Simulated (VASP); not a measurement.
# Co3Ir (P4/mmm) in VASP: single point with PBEsol

Aim: the single point of Co3Ir with PBEsol.

Program: VASP 6.6.1. These are calculated values, not measurements. Logs are shortened: lines on timing, memory, paths and dates and some standing lists are left out, and cuts for length are marked.

## 1. The cell of the first run

It takes space group P4/mmm (No. 123, tetragonal). The conventional cell has a = 3.726 Å, b = 3.726 Å, c = 3.583 Å, α = 90.00°, β = 90.00°, γ = 90.00°. Co (site symmetry mmm) has 8 Co at 2.58 to 2.63 Å and 4 Ir at 2.58 Å within 3.4 Å. Within 3.4 Å of Co (site symmetry 4/mmm) lie 8 Co at 2.58 Å and 4 Ir at 2.63 Å. Within 3.4 Å of Ir (site symmetry 4/mmm) lie 12 Co at 2.58 to 2.63 Å.

## 2. Single point, PBEsol, collinear spin, ferromagnetic start

INCAR

```
PREC = Accurate ; ENCUT = 520
EDIFF = 1E-6 ; ISMEAR = -1
SIGMA = 0.15 ; LREAL = False
LASPH = True ; NELM = 150
ALGO = Normal ; ISIF = 2
LWAVE = False ; LCHARG = False
ISPIN = 2 ; MAGMOM = 1.3 1.3 1.3 0
LORBIT = 11 ; LMAXMIX = 4
GGA = PS ; NBANDS = 30
```

KPOINTS

```
regular mesh
0
Gamma
  10 10 10
```

POSCAR

```
Co3Ir
1.0
    3.7258634400      0.0000000000      0.0000000000
    0.0000000000      3.7258634400      0.0000000000
    0.0000000000      0.0000000000      3.5825610000
Co Ir
3 1
Direct
    0.0000000000      0.5000000000      0.5000000000
    0.5000000000      0.0000000000      0.5000000000
    0.5000000000      0.5000000000      0.0000000000
    0.0000000000      0.0000000000      0.0000000000
```

Potentials or basis: VASP PAW PBE potentials, release 64 (Co, Ir).

Command:

```bash
$ cat potpaw_PBE.64/Co/POTCAR potpaw_PBE.64/Ir/POTCAR > POTCAR
$ mpirun -np 1 vasp_std > vasp.out
```

OUTCAR:

```text
PREC = Accurate
   ENCUT = 520
   EDIFF = 1E-6
   ISMEAR = -1
   LREAL = False
   LASPH = True
   NELM = 150
   ISIF = 2
   ISPIN = 2
   LORBIT = 11
   GGA = PS

 ion  position               nearest neighbor table
   1  0.000  0.500  0.500-   3 2.58   4 2.58   3 2.58   4 2.58   4 2.58   4 2.58   3 2.58   3 2.58
                             2 2.63   2 2.63   2 2.63   2 2.63
   2  0.500  0.000  0.500-   3 2.58   4 2.58   3 2.58   4 2.58   3 2.58   3 2.58   4 2.58   4 2.58
                             1 2.63   1 2.63   1 2.63   1 2.63
   3  0.500  0.500  0.000-   1 2.58   2 2.58   1 2.58   2 2.58   2 2.58   2 2.58   1 2.58   1 2.58
                             4 2.63   4 2.63   4 2.63   4 2.63
   4  0.000  0.000  0.000-   1 2.58   2 2.58   1 2.58   2 2.58   1 2.58   1 2.58   2 2.58   2 2.58
                             3 2.63   3 2.63   3 2.63   3 2.63

  LATTYP: Found a simple tetragonal cell.
 ALAT       =     3.7258634400
 C/A-ratio  =     0.9615384615

  Lattice vectors:

 A1 = (   3.7258634400,   0.0000000000,   0.0000000000)
 A2 = (   0.0000000000,   3.7258634400,   0.0000000000)
 A3 = (   0.0000000000,   0.0000000000,   3.5825610000)

Analysis of symmetry for initial positions (statically):
=====================================================================
 Subroutine PRICEL returns:
 Original cell was already a primitive cell.

 Routine SETGRP: Setting up the symmetry group for a
 simple tetragonal supercell.

 Subroutine GETGRP returns: Found 16 space group operations
 (whereof 16 operations were pure point group operations)
 out of a pool of 16 trial point group operations.

The static configuration has the point symmetry D_4h.

Analysis of symmetry for dynamics (positions and initial velocities):
=====================================================================
 Subroutine PRICEL returns:
 Original cell was already a primitive cell.

 Routine SETGRP: Setting up the symmetry group for a
 simple tetragonal supercell.

 Subroutine GETGRP returns: Found 16 space group operations
 (whereof 16 operations were pure point group operations)
 out of a pool of 16 trial point group operations.

The dynamic configuration has the point symmetry D_4h.

Analysis of structural, dynamic, and magnetic symmetry:
=====================================================================
 Subroutine PRICEL returns:
 Original cell was already a primitive cell.

 Routine SETGRP: Setting up the symmetry group for a
 simple tetragonal supercell.

 Subroutine GETGRP returns: Found 16 space group operations
 (whereof 16 operations were pure point group operations)
 out of a pool of 16 trial point group operations.

The overall configuration has the point symmetry D_4h.

 Subroutine INISYM returns: Found 16 space group operations
 (whereof 16 operations are pure point group operations),
 and found     1 'primitive' translations

----------------------------------------------------------------------------------------

                                     Primitive cell

  volume of cell :      49.7333

  direct lattice vectors                    reciprocal lattice vectors
     3.725863440  0.000000000  0.000000000     0.268394163  0.000000000  0.000000000
     0.000000000  3.725863440  0.000000000     0.000000000  0.268394163  0.000000000
     0.000000000  0.000000000  3.582561000     0.000000000  0.000000000  0.279129930

  length of vectors
     3.725863440  3.725863440  3.582561000     0.268394163  0.268394163  0.279129930

  position of ions in fractional coordinates (direct lattice)
     0.000000000  0.500000000  0.500000000
     0.500000000  0.000000000  0.500000000
     0.500000000  0.500000000  0.000000000
     0.000000000  0.000000000  0.000000000

  ion indices of the primitive-cell ions
   primitive index   ion index
                 1           1
                 2           2
                 3           3
                 4           4

----------------------------------------------------------------------------------------

 KPOINTS: regular mesh

Automatic generation of k-mesh.
 Grid dimensions read from file:
 generate k-points for:   10   10   10

 Generating k-lattice:

  Cartesian coordinates                     Fractional coordinates (reciprocal lattice)
     0.026839416  0.000000000  0.000000000     0.100000000  0.000000000  0.000000000
     0.000000000  0.026839416  0.000000000     0.000000000  0.100000000  0.000000000
     0.000000000  0.000000000  0.027912993     0.000000000  0.000000000  0.100000000

  Length of vectors
     0.026839416  0.026839416  0.027912993

  Shift w.r.t. Gamma in fractional coordinates (k-lattice)
     0.000000000  0.000000000  0.000000000

 Subroutine IBZKPT returns following result:
 ===========================================

 Found    126 irreducible k-points:

 Following reciprocal coordinates:
            Coordinates               Weight
  0.000000  0.000000  0.000000      1.000000
  0.100000  0.000000  0.000000      4.000000
  0.200000  0.000000  0.000000      4.000000
  0.300000  0.000000  0.000000      4.000000
  0.400000  0.000000  0.000000      4.000000
  0.500000  0.000000  0.000000      2.000000
[... 16 lines left out ...]
  0.100000  0.000000  0.100000      8.000000
  0.200000  0.000000  0.100000      8.000000
 [... further k-points ...]
   k-points           NKPTS =    126   k-points in BZ     NKDIM =    126   number of bands    NBANDS=     30
   number of dos      NEDOS =    301   number of ions     NIONS =      4
   total plane-waves  NPLWV =  21952
   dimension x,y,z NGX =    28 NGY =   28 NGZ =   28
   dimension x,y,z NGXF=    56 NGYF=   56 NGZF=   56
   ions per type =               3   1
   NGX,Y,Z   is equivalent  to a cutoff of  12.49, 12.49, 12.99 a.u.
   NGXF,Y,Z  is equivalent  to a cutoff of  24.99, 24.99, 25.99 a.u.
 SYSTEM =  unknown system
   PREC   = accura    normal or accurate (medium, high low for compatibility)
   ISTART =      0    job   : 0-new  1-cont  2-samecut
   ICHARG =      2    charge: 1-file 2-atom 10-const
   ISPIN  =      2    spin polarized calculation?
   LNONCOLLINEAR =      F non collinear calculations
   LSORBIT =      F    spin-orbit coupling
   LASPH  =      T    aspherical Exc in radial PAW
   ENCUT  =  520.0 eV  38.22 Ry    6.18 a.u.   6.93  6.93  6.66*2*pi/ulx,y,z
   NELM   =    150;   NELMIN=  2; NELMDL= -5     # of ELM steps
   EDIFF  = 0.1E-05   stopping-criterion for ELM
   LREAL  =      F    real-space projection
   EDIFFG = 0.1E-04   stopping-criterion for IOM
   NSW    =      0    number of steps for IOM
   IBRION =     -1    ionic relax: 0-MD 1-quasi-New 2-CG
   NFREE  =      0    steps in history (QN), initial steepest desc. (CG)
   ISIF   =      2    stress and relaxation
   ISYM   =      2    0-nonsym 1-usesym 2-fastsym
   POTIM  = 0.5000    time-step for ionic-motion
   TEBEG  =    0.0;   TEEND  =   0.0 temperature during run
   PSTRESS=    0.0 pullay stress
   NELECT =      36.0000    total number of electrons
   NUPDOWN=      -1.0000    fix difference up-down
   EMIN   =  10.00;   EMAX   =-10.00  energy-range for DOS
   EFERMI =   0.00;   METHOD = LEGACY
   ISMEAR =    -1;   SIGMA  =   0.15  broadening in eV -4-tet -1-fermi 0-gaus
   EFERMI_NEDOS =   21; number of points for ismear=-14 and -15
   IALGO  =     38    algorithm
   IMIX   =      4    mixing-type and parameters
     AMIX     =   0.40;   BMIX     =  1.00
     AMIX_MAG =   1.60;   BMIX_MAG =  1.00
  volume/ion in A,a.u.               =      12.43        83.90
  Fermi-wavevector in a.u.,A,eV,Ry     =   1.469918  2.777743 29.397559  2.160660
  Thomas-Fermi vector in A             =   2.585238
   LORBIT       =     11    0 simple, 1 ext, 2 COOP (PROOUT), +10 PAW based schemes
   GGA     = PS    functional components
   LHFCALC =     F    Hartree Fock is set to
   AEXX    =    0.0000 exact exchange contribution
   IVDW    =     0    specifies the selected vdW correction
   LEPSILON=     F    determine dielectric tensor
   LRPA    =     F    only Hartree local field effects (RPA)
 spin polarized calculation
  energy-cutoff  :      520.00
  volume of cell :       49.73
 maximum number of plane-waves:      1360
 NGX is ok and might be reduce to    28
   NGX = 13   NGY = 13   NGZ = 13

 number of electron      35.9999983 magnetization       5.3315119

 Free energy of the ion-electron system (eV)
  ---------------------------------------------------
  ext. energy  EPLUGINS =         0.00000000
  ---------------------------------------------------
  free energy    TOTEN  =       -32.76342295 eV

  energy without entropy =      -32.31741941  energy(sigma->0) =      -32.54042118

 E-fermi :   9.1089     XC(G=0): -13.3621

 val. band max:        9.1080343907   @ k =   0.5000   0.5000   0.1000
 cond. band min:       9.1089907403   @ k =   0.5000   0.0000   0.2000
 fundamental gap:      0.0009563495
 Fermi energy:         9.1088601351

 spin component 1

 k-point     1 :       0.0000    0.0000    0.0000
  band No.  band energies     occupation
      1      -0.0488      1.00000
      2       3.2432      1.00000
      3       3.2805      1.00000
      4       4.1967      1.00000
      5       4.2400      1.00000
      6       4.2400      1.00000
[... 22 lines left out ...]
     29      21.2213      0.00000
     30      21.7696      0.00000

 k-point     2 :       0.1000    0.0000    0.0000
  band No.  band energies     occupation
      1       0.0786      1.00000
      2       3.3086      1.00000
      3       3.3494      1.00000
      4       4.2507      1.00000
      5       4.2806      1.00000
      6       4.3018      1.00000
[... 22 lines left out ...]
     29      21.2610      0.00000
     30      21.7721      0.00000

 k-point     3 :       0.2000    0.0000    0.0000
  band No.  band energies     occupation
      1       0.4511      1.00000
      2       3.4855      1.00000
      3       3.5252      1.00000
      4       4.3975      1.00000
      5       4.4120      1.00000
      6       4.4857      1.00000
[... 682 lines left out ...]
     29      21.3051      0.00000
     30      21.5530      0.00000

 k-point    24 :       0.2000    0.0000    0.1000
  band No.  band energies     occupation
      1       0.5846      1.00000
      2       3.5754      1.00000
      3       3.5942      1.00000
      4       4.4142      1.00000
      5       4.4866      1.00000
      6       4.5239      1.00000
[... 22 lines left out ...]
     29      21.0841      0.00000
     30      21.4181      0.00000

 [... further k-points ...]

 spin component 2

 k-point     1 :       0.0000    0.0000    0.0000
  band No.  band energies     occupation
      1       0.0565      1.00000
      2       3.8834      1.00000
      3       3.9108      1.00000
      4       5.0177      1.00000
      5       5.0270      1.00000
      6       5.0270      1.00000
[... 22 lines left out ...]
     29      21.4355      0.00000
     30      22.0065      0.00000

 k-point     2 :       0.1000    0.0000    0.0000
  band No.  band energies     occupation
      1       0.1842      1.00000
      2       3.9460      1.00000
      3       3.9771      1.00000
      4       5.0655      1.00000
      5       5.0669      1.00000
      6       5.0850      1.00000
[... 22 lines left out ...]
     29      21.5474      0.00000
     30      22.0221      0.00000

 k-point     3 :       0.2000    0.0000    0.0000
  band No.  band energies     occupation
      1       0.5580      1.00000
      2       4.1011      1.00000
      3       4.1427      1.00000
      4       5.1797      1.00000
      5       5.2063      1.00000
      6       5.2557      1.00000
[... 682 lines left out ...]
     29      21.5481      0.00000
     30      21.8267      0.00000

 k-point    24 :       0.2000    0.0000    0.1000
  band No.  band energies     occupation
      1       0.6923      1.00000
      2       4.1957      1.00000
      3       4.2088      1.00000
      4       5.1915      1.00000
      5       5.2786      1.00000
      6       5.2858      1.00000
[... 22 lines left out ...]
     29      21.5883      0.00000
     30      21.7933      0.00000

 [... further k-points ...]

------------------------ aborting loop because EDIFF is reached ----------------------------------------

  FORCE on cell =-STRESS in cart. coord.  units (eV):
  Direction    XX          YY          ZZ          XY          YZ          ZX
  --------------------------------------------------------------------------------------
  -------------------------------------------------------------------------------------
  Total       -5.9826649     -5.9826649     -4.6546431      0.0000000     -0.0000000     -0.0000000
  in kB     -192.7337620   -192.7337620   -149.9510497      0.0000000     -0.0000000     -0.0000000
  external PRESSURE =    -178.4728579 kB  Pullay stress =       0.0000000 kB

 VOLUME and BASIS-vectors are now :
 -----------------------------------------------------------------------------
  energy-cutoff  :      520.00
  volume of cell :       49.73
      direct lattice vectors                 reciprocal lattice vectors
     3.725863440  0.000000000  0.000000000     0.268394163  0.000000000  0.000000000
     0.000000000  3.725863440  0.000000000     0.000000000  0.268394163  0.000000000
     0.000000000  0.000000000  3.582561000     0.000000000  0.000000000  0.279129930

 POSITION                                       TOTAL-FORCE (eV/Angst)
 -----------------------------------------------------------------------------------
      0.00000      1.86293      1.79128         0.000000      0.000000      0.000000
      1.86293      0.00000      1.79128         0.000000      0.000000      0.000000
      1.86293      1.86293      0.00000         0.000000      0.000000      0.000000
      0.00000      0.00000      0.00000         0.000000      0.000000      0.000000
 -----------------------------------------------------------------------------------
    total drift:                                0.000000      0.000000      0.000000

  FREE ENERGIE OF THE ION-ELECTRON SYSTEM (eV)
  ---------------------------------------------------
  free  energy   TOTEN  =       -32.7634229497 eV

  energy  without entropy=      -32.3174194079  energy(sigma->0) =      -32.54042118

 total charge

# of ion       s       p       d       tot
------------------------------------------
    1        0.451   0.486   7.212   8.149
    2        0.451   0.486   7.212   8.149
    3        0.444   0.477   7.206   8.127
    4        0.703   0.626   6.966   8.294
--------------------------------------------------
tot          2.048   2.076  28.596  32.719

 magnetization (x)

# of ion       s       p       d       tot
------------------------------------------
    1       -0.005  -0.022   1.631   1.605
    2       -0.005  -0.022   1.631   1.605
    3       -0.007  -0.022   1.660   1.632
    4       -0.014  -0.049   0.591   0.529
--------------------------------------------------
tot         -0.030  -0.113   5.514   5.370
```

It took 3.1 min on 1 thread of Intel Xeon Platinum 8559C (Emerald Rapids), shared host; peak memory 0.37 GiB.

Results:

| Property | Result |
| --- | --- |
| Free energy | -32.7634 eV |
| Pressure | -17.8 GPa |
| Net moment | 5.33 μB per cell |
| Site moments | Co +1.60, +1.63 (each value once); Ir +0.53 μB |
| Valence electrons inside the program's atomic spheres | Co 8.15, 8.13 (each value once); Ir 8.29 |

Levels at points of the mesh, in eV from the Fermi level:
Spin up:
| k point | band 18 | band 19 | band 20 | band 21 | band 22 | band 23 | band 24 | band 25 |
| --- | --- | --- | --- | --- | --- | --- | --- | --- |
| (0.00, 0.00, 0.00) | -0.14 | 0.44 | 0.66 | 0.66 | 1.99 | 1.99 | 2.85 | 8.17 |
| (0.50, 0.00, 0.00) | -1.31 | -1.18 | -0.70 | -0.69 | 0.61 | 7.06 | 7.85 | 8.17 |
| (0.50, 0.50, 0.00) | -1.61 | -1.20 | -1.20 | 0.49 | 0.49 | 1.31 | 2.53 | 10.54 |
| (0.00, 0.00, 0.50) | -1.36 | -1.03 | -0.84 | -0.81 | 0.37 | 7.39 | 7.39 | 8.60 |
| (0.50, 0.00, 0.50) | -1.45 | -1.14 | -1.08 | 0.70 | 0.71 | 1.67 | 2.71 | 9.98 |
| (0.50, 0.50, 0.50) | -0.19 | -0.19 | -0.19 | -0.19 | -0.18 | -0.04 | 0.18 | 4.71 |
Spin down:
```csv
k point,band 14,band 15,band 16,band 17,band 18,band 19
"(0.00, 0.00, 0.00)",0.99,1.08,1.08,1.27,1.28,1.57
"(0.50, 0.00, 0.00)",-0.22,-0.16,-0.11,-0.09,-0.04,0.52
"(0.50, 0.50, 0.00)",-0.42,-0.42,-0.40,-0.25,0.04,0.08
"(0.00, 0.00, 0.50)",-0.34,-0.30,-0.30,-0.02,0.06,0.39
"(0.50, 0.00, 0.50)",-0.35,-0.33,-0.30,-0.13,0.13,0.17
"(0.50, 0.50, 0.50)",-0.12,-0.12,-0.11,0.84,0.84,0.92
```

Caveat: the cell stands under tension; the PAW data sets were made with another functional, which shifts forces and pressure a little; spin-orbit coupling is left out, which moves the levels of the heavy elements.
